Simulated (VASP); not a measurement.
# TaAl3 (I4/mmm) in VASP: further runs, part 2 of 2

VASP 6.6.1.

## (3) Single point, r2SCAN

This run uses another cell than the first one, of 16.58 Å³/atom.

The input, POSCAR:

```
TaAl3
1.0
   -1.9556481100      1.9556481100      4.3361156200
    1.9556481100     -1.9556481100      4.3361156200
    1.9556481100      1.9556481100     -4.3361156200
Ta Al
1 3
Direct
    0.5000000000      0.5000000000      0.0000000000
    0.0000000000      0.0000000000      0.0000000000
    0.7500000000      0.2500000000      0.5000000000
    0.2500000000      0.7500000000      0.5000000000
```

The input, INCAR.step1:

```
SYSTEM = TaAl3
  PREC = Accurate
  ENCUT = 520
  ISMEAR = -1
  SIGMA = 0.1
  LREAL = .False.
  LASPH = .True.
  NELM = 100
  NBANDS = 18
  GGA = PE
  ALGO = Normal
  EDIFF = 1E-4
  LWAVE = .True.
  LCHARG = .False.
```

The input, INCAR.step2:

```
SYSTEM = TaAl3
  PREC = Accurate
  ENCUT = 520
  EDIFF = 1E-6
  ISMEAR = -1
  SIGMA = 0.1
  LREAL = .False.
  LASPH = .True.
  NELM = 100
  ALGO = Normal
  ISIF = 2
  LWAVE = .False.
  LCHARG = .False.
  METAGGA = R2SCAN
  LMIXTAU = .True.
  NBANDS = 18
  ISTART = 1
```

The input, KPOINTS:

```
regular mesh
0
Gamma
  11 11 11
  0 0 0
```

Potentials or basis: VASP PAW PBE potentials, release 64 (Ta_pv, Al).

Started as:

```bash
> cat potpaw_PBE.64/Ta_pv/POTCAR potpaw_PBE.64/Al/POTCAR > POTCAR
> cp INCAR.step1 INCAR
> mpirun -np 1 vasp_std > vasp.out
> cp INCAR.step2 INCAR
> mpirun -np 1 vasp_std > vasp.out
```

OUTCAR:

```text
SYSTEM = TaAl3
   PREC = Accurate
   ENCUT = 520
   EDIFF = 1E-6
   ISMEAR = -1
   LREAL = .False.
   LASPH = .True.
   NELM = 100
   ISIF = 2
   METAGGA = R2SCAN
   ISTART = 1

 ion  position               nearest neighbor table
   1  0.500  0.500  0.000-   2 2.77   2 2.77   2 2.77   2 2.77   4 2.92   4 2.92   3 2.92   3 2.92
                             4 2.92   3 2.92   4 2.92   3 2.92
   2  0.000  0.000  0.000-   1 2.77   1 2.77   1 2.77   1 2.77   3 2.92   3 2.92   4 2.92   4 2.92
                             4 2.92   3 2.92   4 2.92   3 2.92
   3  0.750  0.250  0.500-   4 2.77   4 2.77   4 2.77   4 2.77   1 2.92   1 2.92   2 2.92   2 2.92
                             2 2.92   1 2.92   2 2.92   1 2.92
   4  0.250  0.750  0.500-   3 2.77   3 2.77   3 2.77   3 2.77   2 2.92   2 2.92   1 2.92   1 2.92
                             2 2.92   1 2.92   2 2.92   1 2.92

  LATTYP: Found a body centered tetragonal cell.
 ALAT       =     3.9112962200
 C/A-ratio  =     2.2172269121

  Lattice vectors:

 A1 = (  -1.9556481100,   1.9556481100,   4.3361156200)
 A2 = (   1.9556481100,  -1.9556481100,   4.3361156200)
 A3 = (   1.9556481100,   1.9556481100,  -4.3361156200)

Analysis of symmetry for initial positions (statically):
=====================================================================
 Subroutine PRICEL returns:
 Original cell was already a primitive cell.

 Routine SETGRP: Setting up the symmetry group for a
 body centered tetragonal supercell.

 Subroutine GETGRP returns: Found 16 space group operations
 (whereof 16 operations were pure point group operations)
 out of a pool of 16 trial point group operations.

The static configuration has the point symmetry D_4h.

Analysis of symmetry for dynamics (positions and initial velocities):
=====================================================================
 Subroutine PRICEL returns:
 Original cell was already a primitive cell.

 Routine SETGRP: Setting up the symmetry group for a
 body centered tetragonal supercell.

 Subroutine GETGRP returns: Found 16 space group operations
 (whereof 16 operations were pure point group operations)
 out of a pool of 16 trial point group operations.

The dynamic configuration has the point symmetry D_4h.

 Subroutine INISYM returns: Found 16 space group operations
 (whereof 16 operations are pure point group operations),
 and found     1 'primitive' translations

----------------------------------------------------------------------------------------

                                     Primitive cell

  volume of cell :      66.3349

  direct lattice vectors                    reciprocal lattice vectors
    -1.955648110  1.955648110  4.336115620     0.000000000  0.255669718  0.115310578
     1.955648110 -1.955648110  4.336115620     0.255669718  0.000000000  0.115310578
     1.955648110  1.955648110 -4.336115620     0.255669718  0.255669718  0.000000000

  length of vectors
     5.143055291  5.143055291  5.143055291     0.280470202  0.280470202  0.361571582

  position of ions in fractional coordinates (direct lattice)
     0.500000000  0.500000000  0.000000000
     0.000000000  0.000000000  0.000000000
     0.750000000  0.250000000  0.500000000
     0.250000000  0.750000000  0.500000000

  ion indices of the primitive-cell ions
   primitive index   ion index
                 1           1
                 2           2
[... 30 lines left out ...]
            Coordinates               Weight
  0.000000  0.000000  0.000000      1.000000
  0.090909 -0.000000  0.000000      8.000000
  0.181818 -0.000000  0.000000      8.000000
  0.272727 -0.000000  0.000000      8.000000
  0.363636 -0.000000  0.000000      8.000000
  0.454545 -0.000000  0.000000      8.000000
[... 16 lines left out ...]
 -0.272727  0.181818  0.000000     16.000000
 -0.181818  0.181818  0.000000      4.000000
 [... further k-points ...]
   k-points           NKPTS =    126   k-points in BZ     NKDIM =    126   number of bands    NBANDS=     18
   number of dos      NEDOS =    301   number of ions     NIONS =      4
   total plane-waves  NPLWV =  64000
   dimension x,y,z NGX =    40 NGY =   40 NGZ =   40
   dimension x,y,z NGXF=    80 NGYF=   80 NGZF=   80
   ions per type =               1   3
   NGX,Y,Z   is equivalent  to a cutoff of  12.93, 12.93, 12.93 a.u.
   NGXF,Y,Z  is equivalent  to a cutoff of  25.86, 25.86, 25.86 a.u.
 SYSTEM =  TaAl3
   PREC   = accura    normal or accurate (medium, high low for compatibility)
   ISTART =      1    job   : 0-new  1-cont  2-samecut
   ICHARG =      0    charge: 1-file 2-atom 10-const
   ISPIN  =      1    spin polarized calculation?
   LNONCOLLINEAR =      F non collinear calculations
   LSORBIT =      F    spin-orbit coupling
   LASPH  =      T    aspherical Exc in radial PAW
   ENCUT  =  520.0 eV  38.22 Ry    6.18 a.u.   9.56  9.56  9.56*2*pi/ulx,y,z
   NELM   =    100;   NELMIN=  2; NELMDL=  0     # of ELM steps
   EDIFF  = 0.1E-05   stopping-criterion for ELM
   LREAL  =      F    real-space projection
   EDIFFG = 0.1E-04   stopping-criterion for IOM
   NSW    =      0    number of steps for IOM
   IBRION =     -1    ionic relax: 0-MD 1-quasi-New 2-CG
   NFREE  =      0    steps in history (QN), initial steepest desc. (CG)
   ISIF   =      2    stress and relaxation
   ISYM   =      2    0-nonsym 1-usesym 2-fastsym
   POTIM  = 0.5000    time-step for ionic-motion
   TEBEG  =    0.0;   TEEND  =   0.0 temperature during run
   PSTRESS=    0.0 pullay stress
   NELECT =      20.0000    total number of electrons
   NUPDOWN=      -1.0000    fix difference up-down
   EMIN   =  10.00;   EMAX   =-10.00  energy-range for DOS
   EFERMI =   0.00;   METHOD = LEGACY
   ISMEAR =    -1;   SIGMA  =   0.10  broadening in eV -4-tet -1-fermi 0-gaus
   EFERMI_NEDOS =   21; number of points for ismear=-14 and -15
   IALGO  =     38    algorithm
   IMIX   =      4    mixing-type and parameters
     AMIX     =   0.40;   BMIX     =  1.00
     AMIX_MAG =   1.60;   BMIX_MAG =  1.00
  volume/ion in A,a.u.               =      16.58       111.91
  Fermi-wavevector in a.u.,A,eV,Ry     =   1.097752  2.074450 16.395817  1.205059
  Thomas-Fermi vector in A             =   2.234117
   LORBIT       =      0    0 simple, 1 ext, 2 COOP (PROOUT), +10 PAW based schemes
   METAGGA = R2SCAN    functional components
   LHFCALC =     F    Hartree Fock is set to
   AEXX    =    0.0000 exact exchange contribution
   IVDW    =     0    specifies the selected vdW correction
   LEPSILON=     F    determine dielectric tensor
   LRPA    =     F    only Hartree local field effects (RPA)
 non-spin polarized calculation
  energy-cutoff  :      520.00
  volume of cell :       66.33
 maximum number of plane-waves:      1802
   NGX = 19   NGY = 19   NGZ = 19

 number of electron      20.0000000 magnetization

 Free energy of the ion-electron system (eV)
  ---------------------------------------------------
  ext. energy  EPLUGINS =         0.00000000
  ---------------------------------------------------
  free energy    TOTEN  =       -70.19512058 eV

  energy without entropy =      -70.17352963  energy(sigma->0) =      -70.18432511

 E-fermi :   7.5818     XC(G=0): -11.7247

 val. band max:        7.5699538190   @ k =  -0.4545  -0.4545   0.2727
 cond. band min:       7.5947841454   @ k =   0.2727   0.2727   0.1818
 fundamental gap:      0.0248303264
 Fermi energy:         7.5817703452

 k-point     1 :       0.0000    0.0000    0.0000
  band No.  band energies     occupation
      1     -28.0938      2.00000
      2     -28.0938      2.00000
      3     -27.9124      2.00000
      4      -3.6998      2.00000
      5       3.5408      2.00000
      6       4.4018      2.00000
[... 481 lines left out ...]
      5       3.6393      2.00000
      6       3.8574      2.00000
[... 10 lines left out ...]
     17      12.9991      0.00000
     18      14.0485      0.00000

 [... further k-points ...]

------------------------ aborting loop because EDIFF is reached ----------------------------------------

  FORCE on cell =-STRESS in cart. coord.  units (eV):
  Direction    XX          YY          ZZ          XY          YZ          ZX
  --------------------------------------------------------------------------------------
  -------------------------------------------------------------------------------------
  Total       -3.1632997     -3.1632997     -3.0809284      0.0000000      0.0000000      0.0000000
  in kB      -76.4026908    -76.4026908    -74.4131888      0.0000000      0.0000000      0.0000000
  external PRESSURE =     -75.7395235 kB  Pullay stress =       0.0000000 kB

 VOLUME and BASIS-vectors are now :
 -----------------------------------------------------------------------------
  energy-cutoff  :      520.00
  volume of cell :       66.33
      direct lattice vectors                 reciprocal lattice vectors
    -1.955648110  1.955648110  4.336115620     0.000000000  0.255669718  0.115310578
     1.955648110 -1.955648110  4.336115620     0.255669718  0.000000000  0.115310578
     1.955648110  1.955648110 -4.336115620     0.255669718  0.255669718  0.000000000

 POSITION                                       TOTAL-FORCE (eV/Angst)
 -----------------------------------------------------------------------------------
      0.00000      0.00000      4.33612         0.000000     -0.000000     -0.000000
      0.00000      0.00000      0.00000         0.000000     -0.000000     -0.000000
      0.00000      1.95565      2.16806         0.000000      0.000000     -0.000000
      1.95565      0.00000      2.16806        -0.000000     -0.000000      0.000000
 -----------------------------------------------------------------------------------
    total drift:                               -0.000000     -0.000000      0.000000

  FREE ENERGIE OF THE ION-ELECTRON SYSTEM (eV)
  ---------------------------------------------------
  free  energy   TOTEN  =       -70.1951205848 eV

  energy  without entropy=      -70.1735296332  energy(sigma->0) =      -70.18432511
```

Run time: 22 min. Hardware: 1 thread of AMD EPYC 7R43 (Zen 3), shared host; peak memory 0.32 GiB.

Results:

```
Free energy            : -70.1951 eV
Pressure               : -7.6 GPa
Band gap on the k mesh : zero (bands 10 and 11 overlap by 0.32 eV)
```

Caveat: the cell stands under tension; the PAW data sets were made with another functional, which shifts forces and pressure a little; spin-orbit coupling is left out, which moves the levels of the heavy elements.

## (4) Relaxation of cell and atoms, r2SCAN

This run uses another cell than the first one, of 15.75 Å³/atom.

The input, POSCAR:

```
TaAl3
1.0
   -1.9206000000      1.9206000000      4.2701000000
    1.9206000000     -1.9206000000      4.2701000000
    1.9206000000      1.9206000000     -4.2701000000
Ta Al
1 3
Direct
    0.5000000000      0.5000000000      0.0000000000
    0.0000000000      0.0000000000      0.0000000000
    0.7500000000      0.2500000000      0.5000000000
    0.2500000000      0.7500000000      0.5000000000
```

The input, INCAR.step1:

```
ALGO = Normal ; EDIFF = 1E-4
ENCUT = 600 ; GGA = PE
ISMEAR = -1 ; LASPH = True
LCHARG = False ; LREAL = False
LWAVE = True ; NELM = 80
PREC = Accurate ; SIGMA = 0.1
```

The input, INCAR.step2:

```
ALGO = Normal ; EDIFF = 1E-6
EDIFFG = -0.01 ; ENCUT = 600
IBRION = 2 ; ISIF = 3
ISMEAR = -1 ; ISTART = 1
LASPH = True ; LCHARG = False
LMIXTAU = True ; LREAL = False
LWAVE = False ; METAGGA = R2SCAN
NELM = 80 ; NSW = 80
PREC = Accurate ; SIGMA = 0.1
```

The input, KPOINTS:

```
k-points
0
Gamma
  9 9 9
```

Potentials or basis: VASP PAW PBE potentials, release 64 (Ta_pv, Al).

Started as:

```bash
> cat potpaw_PBE.64/Ta_pv/POTCAR potpaw_PBE.64/Al/POTCAR > POTCAR
> cp INCAR.step1 INCAR
> mpirun -np 1 vasp_std > vasp.out
> cp INCAR.step2 INCAR
> mpirun -np 1 vasp_std > vasp.out
```

OUTCAR:

```text
EDIFF = 1E-6
   EDIFFG = -0.01
   ENCUT = 600
   IBRION = 2
   ISIF = 3
   ISMEAR = -1
   ISTART = 1
   LASPH = True
   LREAL = False
   METAGGA = R2SCAN
   NELM = 80
   NSW = 80
   PREC = Accurate

 ion  position               nearest neighbor table
   1  0.500  0.500  0.000-   2 2.72   2 2.72   2 2.72   2 2.72   4 2.87   3 2.87   4 2.87   3 2.87
                             4 2.87   4 2.87   3 2.87   3 2.87
   2  0.000  0.000  0.000-   1 2.72   1 2.72   1 2.72   1 2.72   4 2.87   3 2.87   4 2.87   4 2.87
                             3 2.87   3 2.87   4 2.87   3 2.87
   3  0.750  0.250  0.500-   4 2.72   4 2.72   4 2.72   4 2.72   2 2.87   1 2.87   2 2.87   2 2.87
                             1 2.87   1 2.87   2 2.87   1 2.87
   4  0.250  0.750  0.500-   3 2.72   3 2.72   3 2.72   3 2.72   2 2.87   1 2.87   2 2.87   1 2.87
                             2 2.87   2 2.87   1 2.87   1 2.87

  LATTYP: Found a body centered tetragonal cell.
 ALAT       =     3.8412000000
[... 365 lines left out ...]
      9       5.6992      2.00000
     10       8.2324      0.63595
     11       9.4130      0.00001
     12       9.4130      0.00001
     13      10.0542      0.00000
     14      10.2673      0.00000
[... 377 lines left out ...]
      1     -27.4019      2.00000
      2     -27.4006      2.00000
      3     -27.1651      2.00000
      4       0.9424      2.00000
      5       1.9649      2.00000
      6       2.3413      2.00000
      7       3.8241      2.00000
      8       4.2213      2.00000
      9       5.3579      2.00000
     10       5.8166      2.00000
     11       9.6233      0.00000
     12      10.2066      0.00000
     13      10.2739      0.00000
     14      11.5546      0.00000

 [... further k-points ...]

------------------------ aborting loop because EDIFF is reached ----------------------------------------

  FORCE on cell =-STRESS in cart. coord.  units (eV):
  Direction    XX          YY          ZZ          XY          YZ          ZX
  --------------------------------------------------------------------------------------
  -------------------------------------------------------------------------------------
  Total       -0.0094363     -0.0094363     -0.0036215      0.0000000      0.0000000      0.0000000
  in kB       -0.2418768     -0.2418768     -0.0928295      0.0000000      0.0000000      0.0000000
  external PRESSURE =      -0.1921944 kB  Pullay stress =       0.0000000 kB
[... 19 lines left out ...]
  FREE ENERGIE OF THE ION-ELECTRON SYSTEM (eV)
  ---------------------------------------------------
  free  energy   TOTEN  =       -70.2906800142 eV

  energy  without entropy=      -70.2728087331  energy(sigma->0) =      -70.28174437

 reached required accuracy - stopping structural energy minimisation
```

OUTCAR.step1:

```text
EDIFF = 1E-4
   ENCUT = 600
   GGA = PE
   ISMEAR = -1
   LASPH = True
   LREAL = False
[... 639 lines left out ...]
      0.00000      0.00000      0.00000        -0.000000      0.000000      0.000000
      0.00000      1.92060      2.13505        -0.000000     -0.000000     -0.000000
      1.92060      0.00000      2.13505         0.000000      0.000000     -0.000000
 -----------------------------------------------------------------------------------
    total drift:                               -0.000000     -0.000000      0.000000

  FREE ENERGIE OF THE ION-ELECTRON SYSTEM (eV)
  ---------------------------------------------------
  free  energy   TOTEN  =       -24.3230455252 eV

  energy  without entropy=      -24.3006457608  energy(sigma->0) =      -24.31184564
```

OSZICAR.step1:

```text
N       E                     dE             d eps       ncg     rms          rms(c)
DAV:   1     0.869895303587E+02    0.86990E+02   -0.10349E+04  2100   0.139E+03
DAV:   2    -0.218379954616E+02   -0.10883E+03   -0.10702E+03  2526   0.285E+02
DAV:   3    -0.250193115475E+02   -0.31813E+01   -0.30678E+01  2784   0.395E+01
DAV:   4    -0.250633769905E+02   -0.44065E-01   -0.43975E-01  2498   0.506E+00
DAV:   5    -0.250640741503E+02   -0.69716E-03   -0.69709E-03  2814   0.682E-01    0.142E+01
DAV:   6    -0.244242788908E+02    0.63980E+00   -0.31818E+00  2460   0.116E+01    0.616E+00
DAV:   7    -0.243463688919E+02    0.77910E-01   -0.17588E-01  2370   0.248E+00    0.303E+00
DAV:   8    -0.243234328750E+02    0.22936E-01   -0.33432E-02  2700   0.160E+00    0.290E-01
DAV:   9    -0.243231046696E+02    0.32821E-03   -0.19236E-03  2706   0.286E-01    0.126E-01
DAV:  10    -0.243230455252E+02    0.59144E-04   -0.39676E-04  2312   0.145E-01
   1 F= -.24323046E+02 E0= -.24311846E+02  d E =-.223998E-01
```

Wall time 38 min (1 thread of AMD EPYC 7R43 (Zen 3), shared host); peak memory 0.27 GiB.

Results:

```yaml
Free_energy: -70.2907 eV
Relaxed_volume: 15.63 Å³/atom
Relaxed_cell: a = 5.042 Å, b = 5.042 Å, c = 5.042 Å, α = 135.30°, β = 135.30°, γ = 65.07°
Space_group_after_relaxing_to_0.1_Å: I4/mmm (No. 139)
Energy_gained_by_relaxing: 0.5 meV/atom
Ionic_steps: 5
Pressure_after_relaxing: 0.0 GPa
Band_gap_on_the_k_mesh: zero (bands 10 and 11 overlap by 0.40 eV)
```

The path:
| step | energy change (eV) | largest force (eV/Å) | pressure (GPa) | volume (Å³) |
| --- | --- | --- | --- | --- |
| 1 | 0.0000 | 0.0000 | -1.13 | 63.00 |
| 2 | -0.0002 | 0.0000 | 1.19 | 62.00 |
| 3 | -0.0020 | 0.0000 | 0.04 | 62.48 |
| 4 | -0.0020 | 0.0000 | 0.03 | 62.49 |
| 5 | -0.0021 | 0.0000 | -0.02 | 62.51 |

Final structure:
```
Ta Al
1.0
    -1.91735    1.91735    4.25062
     1.91735   -1.91735    4.25062
     1.91735    1.91735   -4.25062
Ta Al
1 3
Direct
  0.50000 0.50000 0.00000
  0.00000 0.00000 0.00000
  0.75000 0.25000 0.50000
  0.25000 0.75000 0.50000
```

Levels at points of the mesh, in eV from the Fermi level:
```csv
k point,band 7,band 8,band 9,band 10,band 11,band 12,band 13,band 14
"(0.00, 0.00, 0.00)",-3.00,-2.46,-2.46,0.08,1.26,1.26,1.90,2.11
```

Caveat: the PAW data sets were made with another functional, which shifts forces and pressure a little; spin-orbit coupling is left out, which moves the levels of the heavy elements.

## (5) The runs side by side

```csv
task,cell,k mesh,cutoff (eV),gap on the mesh (eV),pressure (GPa)
single point,"a = 5.111 Å, angles 135.3, 135.3, 65.1°, 4 atoms",11 × 11 × 11,520,none,-5.3
single point,"a = 5.143 Å, angles 135.3, 135.3, 65.1°, 4 atoms",11 × 11 × 11,520,none,-7.6
relaxation of cell and atoms,"relaxed from a = 5.061 Å, angles 135.4, 135.4, 64.9°, 4 atoms",9 × 9 × 9,600,none,0.0
```

Alike in all rows: level r2SCAN; potentials or basis VASP PAW PBE potentials, release 64 (Ta_pv, Al); no spin polarisation; smearing fermi-dirac 0.1 eV.

Caveats: the PAW data sets were made with another functional, which shifts forces and pressure a little; spin-orbit coupling is left out, which moves the levels of the heavy elements; the cell stands under tension (at least some runs).

Absolute energies hang on the potentials; compare differences alone.
